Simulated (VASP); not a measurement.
**CaAs2Pd2 with rev-vdW-DF2: from relaxation to properties**

How well does rev-vdW-DF2 reproduce what experiment finds for CaAs2Pd2? The cell is relaxed first, and properties follow on it. The steps: full relaxation (rev-vdW-DF2), density, ELF and potential (rev-vdW-DF2), band structure (rev-vdW-DF2), density of states (rev-vdW-DF2), vibrations at Γ (rev-vdW-DF2), volume scan with rev-vdW-DF2 and fit for rev-vdW-DF2. The start is a computed cell from the Materials Project.

Program: VASP 6.6.1. Level of theory: rev-vdW-DF2; plane waves and PAW (Ca_sv, As, Pd). Results are calculated unless marked as measured.

Experimental background.

“Superconducting and Normal State Properties of APd2As2 (A = Ca, Sr, Ba) Single Crystals” (2013, arxiv:1304.7148) reports for CaPd2As2, ThCr2Si2-type, collapsed tetragonal, by powder XRD, Rietveld (crushed flux-grown crystals): lattice constant a 4.2824 ± 0.0002 Å; lattice constant c 10.088 ± 0.0004 Å.

Most raw output is cut from this account.

## Step 1: The structure

Before any relaxation, the start is as follows. It takes space group I4/mmm (No. 139, tetragonal). Conventional cell: a = 4.310 Å, b = 4.310 Å, c = 10.227 Å, α = 90.00°, β = 90.00°, γ = 90.00°. Nearest to Ca lie 10 As at 3.29 to 3.88 Å and 8 Pd at 3.34 Å. Nearest to As lie 1 As at 2.46 Å and 4 Pd at 2.53 Å and 5 Ca at 3.29 to 3.88 Å. Nearest to Pd lie 4 As at 2.53 Å and 4 Pd at 3.05 Å and 4 Ca at 3.34 Å. Farther neighbours are not listed.

Coordinates:

```xyz
5
Lattice="-2.1549 2.1549 5.1134 2.1549 -2.1549 5.1134 2.1549 2.1549 -5.1134" Properties=species:S:1:pos:R:3 pbc="T T T"
Ca    0.0000    0.0000    0.0000
As    0.0000    0.0000    3.8836
As    0.0000    0.0000    6.3432
Pd    0.0000    2.1549    2.5567
Pd    2.1549    0.0000    2.5567
```

## Step 2: Full relaxation (rev-vdW-DF2)

Properties are meant for the cell that this level of theory prefers, so cell and atoms are relaxed first (ISIF = 3) until forces and stress are small; EDIFFG sets the threshold. rev-vdW-DF2 revises the exchange of vdW-DF2 for solids. LUSE_VDW switches on a nonlocal correlation term for dispersion.

INCAR reads:

```
SYSTEM = CaAs2Pd2
PREC = Accurate
ENCUT = 400
EDIFF = 1E-06
NELM = 100
ISMEAR = 1
SIGMA = 0.2
LREAL = .FALSE.
ALGO = Normal
GGA = MK
AGGAC = 0
LUSE_VDW = .TRUE.
PARAM1 = 0.1234
PARAM2 = 0.711357
ZAB_VDW = -1.8867
LASPH = .TRUE.
NBANDS = 26
LORBIT = 11
LWAVE = .FALSE.
LCHARG = .FALSE.
KPAR = 4
IBRION = 2
NSW = 60
ISIF = 3
EDIFFG = -0.01
```

POSCAR reads:

```
CaAs2Pd2
1.0
   -2.1548951894      2.1548951894      5.1133625126
    2.1548951894     -2.1548951894      5.1133625126
    2.1548951894      2.1548951894     -5.1133625126
Ca As Pd
1 2 2
Direct
    0.0000000000      0.0000000000      0.0000000000
    0.3797473200      0.3797473200      0.0000000000
    0.6202526800      0.6202526800      0.0000000000
    0.7500000000      0.2500000000      0.5000000000
    0.2500000000      0.7500000000      0.5000000000
```

KPOINTS reads:

```
Automatic mesh
0
Gamma
7 7 7
0 0 0
```

Potentials, in the order of the species: Ca_sv, As and Pd (PBE family, release 64).

On the command line:

```console
mpirun -np 4 vasp_std
```

It took 9 min on 4 MPI ranks of AMD EPYC 7R43, shared host; peak memory 2.3 GiB; 36 min of CPU time.

The PAW data sets were made with PBE, which is usual practice but a small mismatch for other functionals. The run keeps the 16 symmetry operations of its start, so it cannot find a distortion of lower symmetry.

Relaxation path:

```
step  energy less that of the first step (eV)  largest force (eV/Å)  pressure (GPa)  volume (Å³)
   1                                   0.0000                0.0895            0.27        94.98
   2                                  -0.0007                0.0306           -0.15        95.42
   3                                  -0.0007                0.0361           -0.09        95.37
   4                                  -0.0008                0.0024            0.04        95.28
   5                                  -0.0008                0.0038            0.05        95.28
   6                                  -0.0009                0.0055            0.01        95.32
```

```
conventional cell, symmetrised  before   after  change
                         a (Å)   4.310   4.317  +0.2 %
                         b (Å)   4.310   4.317  +0.2 %
                         c (Å)  10.227  10.229  +0.0 %
              volume (Å³/atom)   19.00   19.06  +0.4 %
```

The relaxed structure:

```
Ca As Pd
1.0
    -2.15861    2.15861    5.11431
     2.15861   -2.15861    5.11431
     2.15861    2.15861   -5.11431
Ca As Pd
1 2 2
Cartesian
  0.0000 0.0000 0.0000
  0.0000 0.0000 3.8771
  0.0000 0.0000 6.3515
  0.0000 2.1586 2.5572
  2.1586 0.0000 2.5572
```

Numbers from this step:

| Item | Value |
| --- | --- |
| electrons | 40 |
| bands | 26 |
| irreducible k-points | 40 |
| symmetry operations | 16 |
| free energy (TOTEN) | -15.58 eV |
| energy at zero smearing | -15.58 eV |
| Fermi energy | 6.791 eV |
| pressure | 0.008936 GPa |
| metallic | yes |
| SCF cycles over all ionic steps | 39 |

It ends with a largest force of 0.005 eV/Å and a pressure of 0.01 GPa.

## Step 3: Density, ELF and potential (rev-vdW-DF2)

The relaxed cell gets a fresh self-consistent run, on a basis set for its own volume, to fix the density and to check the remaining stress.

INCAR: that of step 2 with these lines changed.

```diff
@@ -19,7 +19,5 @@
 LWAVE = .FALSE.
-LCHARG = .FALSE.
-KPAR = 4
-IBRION = 2
-NSW = 60
-ISIF = 3
-EDIFFG = -0.01
+LCHARG = .TRUE.
+ISIF = 2
+LELF = .TRUE.
+LVHAR = .TRUE.
```

POSCAR reads:

```
CaAs2Pd2
1.0
   -2.1586138166      2.1586138166      5.1143084245
    2.1586138166     -2.1586138166      5.1143084245
    2.1586138166      2.1586138166     -5.1143084245
Ca As Pd
1 2 2
Direct
    0.0000000000      0.0000000000      0.0000000000
    0.3790456275      0.3790456275      0.0000000000
    0.6209543725      0.6209543725      0.0000000000
    0.7500000000      0.2500000000      0.5000000000
    0.2500000000      0.7500000000      0.5000000000
```

KPOINTS is that of step 2.

On the command line:

```console
mpirun -np 4 vasp_std
```

The job ended after 85 s (4 MPI ranks; peak memory 1.1 GiB; 5.6 min of CPU time).

This step gave:

```yaml
scf_cycles: 13
bands: 28
pressure: 0.01852 GPa
```

Valence electrons inside each PAW sphere by angular momentum. Sphere charges, by row:

```
atom  s (e)  p (e)  d (e)  tot (e)
 Ca1  2.025  5.836  0.256    8.116
 As2  1.224  1.464  0.079    2.767
 As3  1.224  1.464  0.079    2.767
 Pd4  0.443  0.491   8.64    9.574
 Pd5  0.443  0.491   8.64    9.574
```

ELF in the ac plane of the conventional cell at fractional y = 0.000, with atoms of Ca and As and Pd within 0.2 Å of it. It is the smooth field of the valence electrons, not physical close to the nuclei.

Ten even steps from '_' (0.00) to '@' (0.80), each cell a mean:
```
##%%%%--____....____..**@@%%
%%##==..__..::::::..__::**##
::......::--------::::....::
____..::--------------::..__
....::::--::......----::::..
------::::..______::--::----
##**++----..______::--==****
%%@@%%**----::::::--==##@@%%
**%%@@%%++--------==##@@@@##
##%%@@@@**--::::--++%%@@@@##
@@@@%%##++--::..::==**%%@@@@
%%%%##++--........::==**##%%
@@%%##**==::......--==**%%@@
%%@@@@%%**--::::::==##@@@@%%
**%%@@@@**--------==%%@@@@##
##%%@@##==----------**@@@@%%
%%%%##++--::......----**%%%%
++++==--::..______::----==++
::::::::--..______::--::::::
....::------::::::----::....
____..::------------::..____
==--......::::::::::....::==
%%%%**::__........____==##%%
**%%%%==____________..##@@##
```
Columns run along a (4.3 Å), rows up along c (10.2 Å), edges of the conventional cell, whose origin can differ from the input's. Atoms in or near the plane, at fractional coordinates: Ca at (0.00, 0.00), As at (0.00, 0.38), As at (0.00, 0.62), Pd at (0.50, 0.75), Pd at (0.50, 0.25).

Electrostatic potential energy in the ac plane of the conventional cell at fractional y = 0.000, with atoms of Ca and As and Pd within 0.2 Å of it. With pseudopotentials it is smooth inside the atoms' cores, unlike the true potential.

Ten even steps from '_' (-62 eV) to '@' (3 eV), each cell a mean:
```
==++**%%@@@@@@@@@@@@%%##**==
**##%%%%@@@@@@@@@@@@@@%%##**
%%%%@@@@@@@@@@@@@@@@@@@@@@%%
@@@@@@@@@@%%####%%@@@@@@@@@@
@@@@@@@@%%==::..--**@@@@@@@@
@@@@@@@@++..______--##@@@@@@
%%%%@@@@**::______==%%@@@@%%
--==##%%%%**==--++##%%%%++--
**--==%%@@@@@@%%@@@@@@**::==
++--==%%@@@@@@@@@@@@@@**--==
--++##@@@@@@@@@@@@@@@@%%**==
%%%%@@@@@@@@@@@@@@@@@@@@@@%%
####@@@@@@@@@@@@@@@@@@@@%%##
----**%%@@@@@@@@@@@@@@%%==--
##----%%@@@@@@@@@@@@@@**::++
==::++%%@@%%####%%@@@@##----
==**%%%%##==::..--**%%%%##++
@@@@@@@@++..______--##@@@@@@
@@@@@@@@**::______==%%@@@@@@
@@@@@@@@%%**==--++##@@@@@@@@
@@@@@@@@@@@@@@%%@@@@@@@@@@@@
##%%%%@@@@@@@@@@@@@@@@@@%%%%
++**##%%@@@@@@@@@@@@@@%%**++
--==**%%@@@@@@@@@@@@%%##++==
```
Columns run along a (4.3 Å; values clipped at the 3rd and 97th percentile), rows up along c (10.2 Å), edges of the conventional cell, whose origin can differ from the input's. Atoms in or near the plane, at fractional coordinates: Ca at (0.00, 0.00), As at (0.00, 0.38), As at (0.00, 0.62), Pd at (0.50, 0.75), Pd at (0.50, 0.25).

Valence density in the ac plane of the conventional cell at fractional y = 0.000, with atoms of Ca and As and Pd within 0.2 Å of it. It is the smooth field of the valence electrons, not physical close to the nuclei.

Values in e/Å³, 24 rows by 14 columns, each cell a mean:
```
 5.2  3.7  1.5  0.3  0.1  0.1  0.0  0.0  0.0  0.1  0.1  0.7  2.5  4.6
 1.8  1.2  0.5  0.1  0.1  0.1  0.1  0.1  0.1  0.1  0.1  0.2  0.7  1.5
 0.2  0.1  0.1  0.1  0.1  0.1  0.2  0.2  0.2  0.1  0.1  0.1  0.1  0.2
 0.1  0.1  0.1  0.1  0.2  0.4  0.6  0.7  0.5  0.3  0.2  0.1  0.1  0.1
 0.1  0.1  0.1  0.2  0.5  1.3  2.4  2.7  1.9  0.9  0.4  0.2  0.1  0.1
 0.1  0.2  0.2  0.3  1.0  2.6  4.8  5.5  3.8  1.7  0.6  0.2  0.2  0.1
 0.3  0.3  0.3  0.4  0.9  2.2  4.0  4.6  3.2  1.5  0.6  0.3  0.3  0.3
 0.5  0.5  0.5  0.4  0.5  0.9  1.5  1.7  1.2  0.7  0.4  0.5  0.5  0.5
-0.1  0.3  0.6  0.5  0.3  0.3  0.4  0.4  0.3  0.3  0.4  0.5  0.5  0.1
 0.0  0.4  0.5  0.4  0.2  0.2  0.1  0.1  0.1  0.2  0.3  0.5  0.5  0.2
 0.6  0.6  0.4  0.3  0.1  0.1  0.1  0.1  0.1  0.1  0.2  0.3  0.5  0.6
 0.5  0.4  0.3  0.2  0.1  0.1  0.0  0.0  0.1  0.1  0.1  0.2  0.4  0.5
 0.6  0.5  0.3  0.2  0.1  0.1  0.1  0.0  0.1  0.1  0.2  0.3  0.4  0.5
 0.4  0.5  0.5  0.3  0.2  0.1  0.1  0.1  0.1  0.1  0.2  0.4  0.5  0.5
-0.1  0.3  0.6  0.4  0.3  0.2  0.2  0.2  0.2  0.2  0.3  0.5  0.5  0.0
 0.2  0.4  0.6  0.5  0.4  0.4  0.6  0.7  0.5  0.4  0.4  0.5  0.6  0.3
 0.5  0.5  0.4  0.4  0.6  1.3  2.4  2.7  1.9  0.9  0.5  0.4  0.5  0.5
 0.2  0.2  0.3  0.4  1.0  2.6  4.8  5.5  3.8  1.7  0.6  0.3  0.2  0.2
 0.1  0.1  0.2  0.3  0.8  2.2  4.0  4.6  3.2  1.5  0.5  0.2  0.1  0.1
 0.1  0.1  0.1  0.2  0.4  0.8  1.5  1.7  1.2  0.6  0.3  0.1  0.1  0.1
 0.1  0.1  0.1  0.1  0.2  0.2  0.3  0.4  0.3  0.2  0.1  0.1  0.1  0.1
 0.5  0.3  0.2  0.1  0.1  0.1  0.1  0.1  0.1  0.1  0.1  0.1  0.2  0.4
 3.1  2.1  0.8  0.2  0.1  0.1  0.1  0.1  0.1  0.1  0.1  0.4  1.4  2.7
 6.1  4.4  1.8  0.4  0.1  0.0  0.0  0.0  0.0  0.1  0.2  0.9  3.0  5.5
```
Columns run along a (4.3 Å), rows up along c (10.2 Å), edges of the conventional cell, whose origin can differ from the input's. Atoms in or near the plane, at fractional coordinates: Ca at (0.00, 0.00), As at (0.00, 0.38), As at (0.00, 0.62), Pd at (0.50, 0.75), Pd at (0.50, 0.25).

In this run the pressure is 0.02 GPa, small enough to go on.

## Step 4: Band structure (rev-vdW-DF2)

The mesh alone shows little of the dispersion and can miss band extrema, so KPOINTS_OPT adds a path through the symmetry points after the self-consistent cycle.

INCAR: that of step 3 with these lines changed.

```diff
@@ -16,8 +16,6 @@
 LASPH = .TRUE.
-NBANDS = 26
+NBANDS = 35
 LORBIT = 11
 LWAVE = .FALSE.
-LCHARG = .TRUE.
-ISIF = 2
-LELF = .TRUE.
-LVHAR = .TRUE.
+LCHARG = .FALSE.
+KPAR = 4
```

POSCAR is that of step 3.

KPOINTS is that of step 3.

KPOINTS_OPT reads:

```
Line mode
16
Line-mode
Reciprocal
  0.00000000   0.00000000   0.00000000 GAMMA
  0.50000000  -0.50000000   0.00000000 X

  0.50000000  -0.50000000   0.00000000 X
  0.50000000  -0.50000000   0.08907300 Y

  0.50000000  -0.50000000   0.08907300 Y
  0.29453650  -0.29453650   0.29453650 S

  0.29453650  -0.29453650   0.29453650 S
  0.00000000   0.00000000   0.00000000 GAMMA

  0.00000000   0.00000000   0.00000000 GAMMA
  0.50000000   0.50000000  -0.50000000 Z

  0.50000000   0.50000000  -0.50000000 Z
  0.70546350   0.29453650  -0.29453650 S1

  0.70546350   0.29453650  -0.29453650 S1
  0.50000000   0.00000000   0.00000000 N

  0.50000000   0.00000000   0.00000000 N
  0.75000000  -0.25000000  -0.25000000 P

  0.75000000  -0.25000000  -0.25000000 P
  0.91092700   0.08907300  -0.50000000 Y1

  0.91092700   0.08907300  -0.50000000 Y1
  0.50000000   0.50000000  -0.50000000 Z

  0.50000000  -0.50000000   0.00000000 X
  0.75000000  -0.25000000  -0.25000000 P
```

On the command line:

```console
mpirun -np 4 vasp_std
```

Elapsed: 4.2 min, on 4 MPI ranks; peak memory 2.4 GiB; 17 min of CPU time.

Spin-orbit coupling is off here; it would split degenerate levels.

Numbers from this step:

```yaml
scf_cycles: 12
bands: 35
pressure: -0.01704 GPa
```

The electronic bands at the labelled points (eV, zero at the Fermi level; # counts the bands kept):

```
          point    #11    #12    #13    #14    #15   #16   #17   #18
              Γ  -1.32  -1.32  -1.30   0.48   0.48  0.82  1.56  3.32
0.53 of the way  -2.41  -2.11  -1.24  -0.68  -0.49  2.76  3.00  3.56
              X  -2.49  -2.31  -1.22  -1.06  -0.72  1.03  3.30  3.89
0.53 of the way  -2.52  -2.20  -1.10  -1.06  -0.73  1.08  3.40  3.86
              Y  -2.53  -1.96  -1.05  -0.84  -0.73  1.20  3.55  3.88
0.47 of the way  -2.60  -1.39  -0.83  -0.64   0.25  1.93  3.01  3.20
              S  -2.87  -0.79  -0.61  -0.57   1.75  2.36  2.52  2.71
0.47 of the way  -2.57  -2.18  -0.79  -0.11   0.27  2.16  2.97  3.23
              Γ  -1.32  -1.32  -1.30   0.48   0.48  0.82  1.56  3.32
0.47 of the way  -1.54  -1.54  -1.30   1.12   1.31  1.31  1.61  3.25
              Z  -1.65  -1.30  -0.33   0.58   1.42  1.80  2.52  2.52
0.53 of the way  -2.20  -0.89  -0.18   0.18   1.83  2.17  2.40  2.62
             S1  -2.87  -0.79  -0.61  -0.57   1.75  2.36  2.52  2.71
0.47 of the way  -2.89  -1.50  -0.55  -0.03   1.56  1.87  2.66  2.71
              N  -2.79  -1.91  -0.52   0.50   1.30  1.47  2.65  2.85
0.53 of the way  -2.70  -1.89  -1.29  -0.32  -0.29  1.21  3.51  3.87
              P  -2.50  -1.90  -1.90  -0.78  -0.78  0.76  3.71  3.94
0.47 of the way  -2.51  -2.13  -1.45  -0.87  -0.72  0.91  3.62  3.90
             Y1  -2.53  -1.96  -1.05  -0.84  -0.73  1.20  3.55  3.88
0.47 of the way  -2.52  -1.02  -0.43  -0.07   0.97  2.12  2.61  2.85
              Z  -1.65  -1.30  -0.33   0.58   1.42  1.80  2.52  2.52
      jump to X  -2.49  -2.31  -1.22  -1.06  -0.72  1.03  3.30  3.89
0.47 of the way  -2.49  -2.21  -1.48  -0.91  -0.73  0.90  3.52  3.92
              P  -2.50  -1.90  -1.90  -0.78  -0.78  0.76  3.71  3.94
```

Of the projections kept (Ca, As, Pd), the largest for each band there; the rest of the weight can lie on other orbitals:

```
point      #11      #12      #13      #14      #15      #16      #17      #18
    Γ  Pd 0.68  Pd 0.68  Pd 1.00  Pd 0.58  Pd 0.58  Ca 0.73  As 0.49  Ca 0.95
    X  Pd 0.99  Pd 0.86  Pd 0.56  Pd 0.93  Pd 0.90  As 0.60  Ca 0.46  Ca 0.97
    Y  Pd 0.99  Pd 0.81  Pd 0.93  Pd 0.61  Pd 0.85  As 0.55  Ca 0.54  Ca 0.87
    S  Pd 0.99  Pd 0.74  Pd 0.69  Pd 0.72  Pd 0.50  Ca 0.44  Pd 0.56  Ca 0.67
    Γ  Pd 0.68  Pd 0.68  Pd 1.00  Pd 0.58  Pd 0.58  Ca 0.73  As 0.49  Ca 0.95
    Z  Pd 0.84  Pd 1.00  As 0.47  Pd 0.52  Pd 0.56  Pd 0.51  Pd 0.48  Pd 0.48
```

There is no gap at this level.

## Step 5: Density of states (rev-vdW-DF2)

A density of states needs more k-points than a total energy; ISMEAR = -5 takes tetrahedra, and LORBIT projects the states on the PAW spheres. The mesh is finer than in the run before.

INCAR: that of step 4 with these lines changed.

```diff
@@ -5,3 +5,3 @@
 NELM = 100
-ISMEAR = 1
+ISMEAR = -5
 SIGMA = 0.2
@@ -21 +21,2 @@
 KPAR = 4
+NEDOS = 2001
```

POSCAR is that of step 4.

KPOINTS reads:

```
Automatic mesh
0
Gamma
11 11 11
0 0 0
```

On the command line:

```console
mpirun -np 4 vasp_std
```

The job ended after 3.6 min (4 MPI ranks; peak memory 3 GiB).

With tetrahedra the forces and stress of a metal are not exact derivatives of the energy.

This step gave:

| Item | Value |
| --- | --- |
| SCF cycles | 13 |
| irreducible k-points | 126 |
| free energy (TOTEN) | -15.56 eV |
| Fermi energy | 6.839 eV |
| pressure | 0.04494 GPa |
| DOS at the Fermi level | 1.967 states/eV/cell |

The density of states has structure finer than the step of the table below, so its rows give means over 0.5 eV, whole bins alone (the curve runs from -12.0 to 3.40 eV). Peaks (eV: height): total -4.89: 8.72, -4.11: 9.64, -3.68: 8.91, -2.81: 10.8; Pd d -4.11: 6.44, -3.68: 6.61, -3.33: 6.35, -2.81: 9.17; As p -5.66: 0.849, -5.41: 1.31, -4.89: 1.75, -4.28: 1.20; Pd p -10.50: 0.259, -4.89: 0.286, -4.28: 0.281, -3.59: 0.292.

States under -12.0 eV and over 3.4 eV are left out. Table of density of states by energy, zero at the Fermi level; means over each step; 7 of 9 lines; values in states/eV/cell:

```
energy (eV)  total     Pd d     As p     Pd p     Ca d    Pd s     As s
      -11.5  0.106  0.00247  0.00231  0.00119   5.3e-5  0.0151   0.0531
      -11.0   1.24   0.0664   0.0260   0.0419  0.00160   0.100    0.661
      -10.5   2.65    0.226   0.0514    0.140  0.00284  0.0657     1.50
      -10.0      0        0        0        0        0       0        0
       -9.5      0        0        0        0        0       0        0
       -9.0      0        0        0        0        0       0        0
       -8.5      0        0        0        0        0       0        0
       -8.0      0        0        0        0        0       0        0
       -7.5      0        0        0        0        0       0        0
       -7.0      0        0        0        0        0       0        0
       -6.5  0.181   0.0436   0.0453   9.7e-4  0.00112  0.0222   8.8e-4
       -6.0   2.56    0.608    0.564   0.0432  0.00836   0.329  0.00945
       -5.5   3.89     1.19    0.808    0.107   0.0145   0.342   0.0128
       -5.0   4.79     2.13    0.964    0.144   0.0217   0.152  0.00918
       -4.5   4.12     2.02    0.736    0.167   0.0255   0.110  0.00650
       -4.0   6.26     4.20    0.632    0.168   0.0270  0.0742   0.0341
       -3.5   7.03     5.14    0.286    0.212   0.0318  0.0417   0.0336
       -3.0   8.75     7.10    0.233    0.159   0.0381  0.0583   0.0238
       -2.5   5.69     4.73    0.131    0.124   0.0203  0.0375   0.0255
       -2.0   2.90     1.80    0.196    0.150   0.0385  0.0297   0.0723
       -1.5   2.01     1.08    0.188    0.109   0.0383  0.0407   0.0474
       -1.0   3.35     1.97    0.340    0.115   0.0704  0.0706   0.0391
       -0.5   3.38     1.70    0.448    0.143    0.125   0.111   0.0490
        0.0   2.00    0.785    0.327    0.125   0.0907  0.0632   0.0443
        0.5   1.49    0.483    0.279    0.104   0.0780  0.0510   0.0451
        1.0   1.45    0.343    0.285    0.121   0.0970  0.0405   0.0769
        1.5   2.16    0.385    0.336    0.145    0.255  0.0880    0.132
        2.0   2.08    0.312    0.284    0.100    0.280  0.0969    0.142
        2.5   1.88    0.189    0.150   0.0769    0.404   0.104    0.112
        3.0   3.65    0.302    0.181    0.151     1.29   0.114    0.149
```

The finer mesh and the other smearing move the Fermi level by +0.05 eV from the 7×7×7 run, a small shift, which tests the Fermi level alone. Of the states within 0.3 eV of the Fermi level, the largest shares in the PAW spheres are Pd d 39 %, As p 17 % and Pd p 6 %. The rest lies in smaller channels or between the spheres.

(Part 1 of 2 ends here.)

[Lines on the potential files, build, host, timing and source positions are cut from VASP's logs without a mark.]

[Logs are printed without paths, hosts, clocks, repeated set-up lines and the standing remarks that a program may print on its own settings, such as how far it seeks lower states.]

[Hosts, paths, dates, database ids (printed as entryN), source tags and the programs' standing remarks are cut or masked in the printed files.]

[A measured line is paired with the nearest computed mode of its activity, which favours agreement.]

[In band tables of VASP the shares of atoms and orbitals are scaled to a sum of 1 inside the atoms' spheres.]
